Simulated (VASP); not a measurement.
# TiNb (P1) in VASP: further runs, part 2 of 2

VASP 6.6.1. Earlier steps stand in the parts before.

## (4) Single point, PBEsol

This run uses another cell than the first one, of 17.73 Å³/atom.

The input, INCAR:

```
ALGO     = Normal         # electronic algorithm
EDIFF    = 1E-6           # SCF threshold, eV
ENCUT    = 520            # plane-wave cutoff, eV
GGA      = PS             # functional
ISIF     = 2              # what is computed and relaxed
ISMEAR   = -1             # smearing method
LASPH    = T              # aspherical terms in the spheres
LCHARG   = F              # write CHGCAR
LREAL    = F              # projectors in reciprocal space
LWAVE    = F              # write WAVECAR
NBANDS   = 20             # bands
NELM     = 100            # most SCF steps
PREC     = Accurate       # precision mode
SIGMA    = 0.1            # smearing width, eV
```

The input, KPOINTS:

```
k-points
0
Gamma
  7 7 4
```

The input, POSCAR:

```
TiNb
1.0
    1.6448100000     -2.3523600000     -0.0279600000
    1.6067500000      2.3254200000      0.0245000000
   -0.0048900000      0.0525800000      4.6642600000
Ti Nb
1 1
Direct
    0.4933235139      0.4999594289      0.5007821179
    0.9916400000      0.0066900000      0.0023200000
```

Potentials or basis: VASP PAW PBE potentials, release 64 (Ti_sv, Nb_sv).

The run is started by

```sh
$ cat potpaw_PBE.64/Ti_sv/POTCAR potpaw_PBE.64/Nb_sv/POTCAR > POTCAR
$ mpirun -np 1 vasp_std > vasp.out
```

OUTCAR:

```text
EDIFF = 1E-6
   ENCUT = 520
   GGA = PS
   ISIF = 2
   ISMEAR = -1
   LASPH = T
   LREAL = F
   NELM = 100
   PREC = Accurate

 ion  position               nearest neighbor table
   1  0.493  0.500  0.501-   2 2.83   2 2.84   2 2.85   2 2.85
   2  0.992  0.007  0.002-   1 2.83   1 2.84   1 2.85   1 2.85

  LATTYP: Found a triclinic cell.
 ALAT       =     2.8705015707
 B/A-ratio  =     1.1327892918
 C/A-ratio  =     1.6249978636
 COS(alpha) =     0.0022056834
 COS(beta)  =     0.0195780647
 COS(gamma) =     0.5797842459

  Lattice vectors:

 A1 = (  -1.6448100000,   2.3523600000,   0.0279600000)
 A2 = (  -3.2515600000,   0.0269400000,   0.0034600000)
 A3 = (  -0.0048900000,   0.0525800000,   4.6642600000)

Analysis of symmetry for initial positions (statically):
=====================================================================
 Subroutine PRICEL returns:
 Original cell was already a primitive cell.

 Routine SETGRP: Setting up the symmetry group for a
 triclinic supercell.

 Subroutine GETGRP returns: Found  1 space group operations
 (whereof  1 operations were pure point group operations)
 out of a pool of  2 trial point group operations.

The static configuration has the point symmetry C_1 .

Analysis of symmetry for dynamics (positions and initial velocities):
=====================================================================
 Subroutine PRICEL returns:
 Original cell was already a primitive cell.

 Routine SETGRP: Setting up the symmetry group for a
 triclinic supercell.

 Subroutine GETGRP returns: Found  1 space group operations
 (whereof  1 operations were pure point group operations)
 out of a pool of  2 trial point group operations.

The dynamic configuration has the point symmetry C_1 .

 Subroutine INISYM returns: Found  1 space group operations
 (whereof  1 operations are pure point group operations),
 and found     1 'primitive' translations

----------------------------------------------------------------------------------------

                                     Primitive cell

  volume of cell :      35.4650

  direct lattice vectors                    reciprocal lattice vectors
     1.644810000 -2.352360000 -0.027960000     0.305796732 -0.211318866  0.002702785
     1.606750000  2.325420000  0.024500000     0.309334679  0.216317183 -0.002114228
    -0.004890000  0.052580000  4.664260000     0.000208260 -0.002403006  0.214423589

  length of vectors
     2.870501571  2.826627671  4.664558920     0.371718454  0.377472565  0.214437155

  position of ions in fractional coordinates (direct lattice)
     0.493323514  0.499959429  0.500782118
     0.991640000  0.006690000  0.002320000

  ion indices of the primitive-cell ions
   primitive index   ion index
                 1           1
                 2           2

----------------------------------------------------------------------------------------

 KPOINTS: k-points

Automatic generation of k-mesh.
 Grid dimensions read from file:
 generate k-points for:    7    7    4

 Generating k-lattice:

  Cartesian coordinates                     Fractional coordinates (reciprocal lattice)
     0.043685247 -0.030188409  0.000386112     0.142857143 -0.000000000 -0.000000000
     0.044190668  0.030902455 -0.000302033    -0.000000000  0.142857143  0.000000000
     0.000052065 -0.000600752  0.053605897     0.000000000 -0.000000000  0.250000000

  Length of vectors
     0.053102636  0.053924652  0.053609289

  Shift w.r.t. Gamma in fractional coordinates (k-lattice)
     0.000000000  0.000000000  0.000000000

 Subroutine IBZKPT returns following result:
 ===========================================

 Found     99 irreducible k-points:

 Following reciprocal coordinates:
            Coordinates               Weight
  0.000000  0.000000  0.000000      1.000000
  0.142857 -0.000000  0.000000      2.000000
  0.285714 -0.000000 -0.000000      2.000000
  0.428571  0.000000 -0.000000      2.000000
  0.000000  0.142857  0.000000      2.000000
  0.142857  0.142857  0.000000      2.000000
[... 16 lines left out ...]
 -0.428571  0.428571  0.000000      2.000000
 -0.285714  0.428571  0.000000      2.000000
 [... further k-points ...]
   k-points           NKPTS =     99   k-points in BZ     NKDIM =     99   number of bands    NBANDS=     20
   number of dos      NEDOS =    301   number of ions     NIONS =      2
   total plane-waves  NPLWV =  20736
   dimension x,y,z NGX =    24 NGY =   24 NGZ =   36
   dimension x,y,z NGXF=    48 NGYF=   48 NGZF=   72
   ions per type =               1   1
   NGX,Y,Z   is equivalent  to a cutoff of  13.90, 14.12, 12.83 a.u.
   NGXF,Y,Z  is equivalent  to a cutoff of  27.80, 28.23, 25.66 a.u.
 SYSTEM =  unknown system
   PREC   = accura    normal or accurate (medium, high low for compatibility)
   ISTART =      0    job   : 0-new  1-cont  2-samecut
   ICHARG =      2    charge: 1-file 2-atom 10-const
   ISPIN  =      1    spin polarized calculation?
   LNONCOLLINEAR =      F non collinear calculations
   LSORBIT =      F    spin-orbit coupling
   LASPH  =      T    aspherical Exc in radial PAW
   ENCUT  =  520.0 eV  38.22 Ry    6.18 a.u.   5.34  5.26  8.67*2*pi/ulx,y,z
   NELM   =    100;   NELMIN=  2; NELMDL= -5     # of ELM steps
   EDIFF  = 0.1E-05   stopping-criterion for ELM
   LREAL  =      F    real-space projection
   EDIFFG = 0.1E-04   stopping-criterion for IOM
   NSW    =      0    number of steps for IOM
   IBRION =     -1    ionic relax: 0-MD 1-quasi-New 2-CG
   NFREE  =      0    steps in history (QN), initial steepest desc. (CG)
   ISIF   =      2    stress and relaxation
   ISYM   =      2    0-nonsym 1-usesym 2-fastsym
   POTIM  = 0.5000    time-step for ionic-motion
   TEBEG  =    0.0;   TEEND  =   0.0 temperature during run
   PSTRESS=    0.0 pullay stress
   NELECT =      25.0000    total number of electrons
   NUPDOWN=      -1.0000    fix difference up-down
   EMIN   =  10.00;   EMAX   =-10.00  energy-range for DOS
   EFERMI =   0.00;   METHOD = LEGACY
   ISMEAR =    -1;   SIGMA  =   0.10  broadening in eV -4-tet -1-fermi 0-gaus
   EFERMI_NEDOS =   21; number of points for ismear=-14 and -15
   IALGO  =     38    algorithm
   IMIX   =      4    mixing-type and parameters
     AMIX     =   0.40;   BMIX     =  1.00
     AMIX_MAG =   1.60;   BMIX_MAG =  1.00
  volume/ion in A,a.u.               =      17.73       119.66
  Fermi-wavevector in a.u.,A,eV,Ry     =   1.456984  2.753301 28.882498  2.122804
  Thomas-Fermi vector in A             =   2.573839
   LORBIT       =      0    0 simple, 1 ext, 2 COOP (PROOUT), +10 PAW based schemes
   GGA     = PS    functional components
   LHFCALC =     F    Hartree Fock is set to
   AEXX    =    0.0000 exact exchange contribution
   IVDW    =     0    specifies the selected vdW correction
   LEPSILON=     F    determine dielectric tensor
   LRPA    =     F    only Hartree local field effects (RPA)
 non-spin polarized calculation
  energy-cutoff  :      520.00
  volume of cell :       35.46
 maximum number of plane-waves:       971
 NGX is ok and might be reduce to    24
   NGX = 11   NGY = 11   NGZ = 17

 number of electron      24.9999999 magnetization

 Free energy of the ion-electron system (eV)
  ---------------------------------------------------
  ext. energy  EPLUGINS =         0.00000000
  ---------------------------------------------------
  free energy    TOTEN  =       -19.22089266 eV

  energy without entropy =      -19.09234004  energy(sigma->0) =      -19.15661635

 E-fermi :   9.4845     XC(G=0): -12.1328

 val. band max:        9.4822757433   @ k =  -0.2857   0.4286   0.0000
 cond. band min:       9.4967547364   @ k =   0.2857   0.1429   0.2500
 fundamental gap:      0.0144789930
 Fermi energy:         9.4845310943

 k-point     1 :       0.0000    0.0000    0.0000
  band No.  band energies     occupation
      1     -46.7655      2.00000
      2     -44.6522      2.00000
      3     -23.1949      2.00000
      4     -22.9085      2.00000
      5     -22.8184      2.00000
      6     -20.7024      2.00000
[... 12 lines left out ...]
     19      13.2956      0.00000
     20      14.6933      0.00000
[... 507 lines left out ...]
 k-point    24 :      -0.2857    0.4286    0.0000
  band No.  band energies     occupation
      1     -46.6786      2.00000
      2     -44.4751      2.00000
      3     -23.2934      2.00000
      4     -23.0653      2.00000
      5     -23.0624      2.00000
      6     -21.0979      2.00000
[... 12 lines left out ...]
     19      14.6977      0.00000
     20      18.6264      0.00000

 [... further k-points ...]

------------------------ aborting loop because EDIFF is reached ----------------------------------------

  FORCE on cell =-STRESS in cart. coord.  units (eV):
  Direction    XX          YY          ZZ          XY          YZ          ZX
  --------------------------------------------------------------------------------------
  -------------------------------------------------------------------------------------
  Total       -1.1707192     -1.4326172     -1.3258402      0.1250207     -0.1184360      0.0231534
  in kB      -52.8887836    -64.7203737    -59.8965813      5.6479754     -5.3505007      1.0459833
  external PRESSURE =     -59.1685796 kB  Pullay stress =       0.0000000 kB

 VOLUME and BASIS-vectors are now :
 -----------------------------------------------------------------------------
  energy-cutoff  :      520.00
  volume of cell :       35.46
      direct lattice vectors                 reciprocal lattice vectors
     1.644810000 -2.352360000 -0.027960000     0.305796732 -0.211318866  0.002702785
     1.606750000  2.325420000  0.024500000     0.309334679  0.216317183 -0.002114228
    -0.004890000  0.052580000  4.664260000     0.000208260 -0.002403006  0.214423589

 POSITION                                       TOTAL-FORCE (eV/Angst)
 -----------------------------------------------------------------------------------
      1.61228      0.02847      2.33423         0.024565      0.006965      0.010695
      1.64180     -2.31702     -0.01674        -0.024565     -0.006965     -0.010695
 -----------------------------------------------------------------------------------
    total drift:                               -0.000036     -0.000101     -0.000069

  FREE ENERGIE OF THE ION-ELECTRON SYSTEM (eV)
  ---------------------------------------------------
  free  energy   TOTEN  =       -19.2208926647 eV

  energy  without entropy=      -19.0923400421  energy(sigma->0) =      -19.15661635
```

Wall time 1.8 min (1 thread of Intel Xeon 8259CL, shared host); peak memory 0.2 GiB.

What came out:

| Quantity | Value |
| --- | --- |
| Free energy | -19.2209 eV |
| Pressure | -5.9 GPa |
| Largest force | 0.028 eV/Å |
| Band gap on the k mesh | zero (an odd number of electrons rules out a gap without spin polarisation) |

Forces in eV/Å, atoms in the order of the input:
```
Ti   0.025  0.007  0.011
Nb  -0.025 -0.007 -0.011
```

Stress tensor (GPa, compression positive):
```
-5.29  0.56  0.10
 0.56 -6.47 -0.54
 0.10 -0.54 -5.99
```

Caveat: the cell stands under tension; the PAW data sets were made with another functional, which shifts forces and pressure a little.
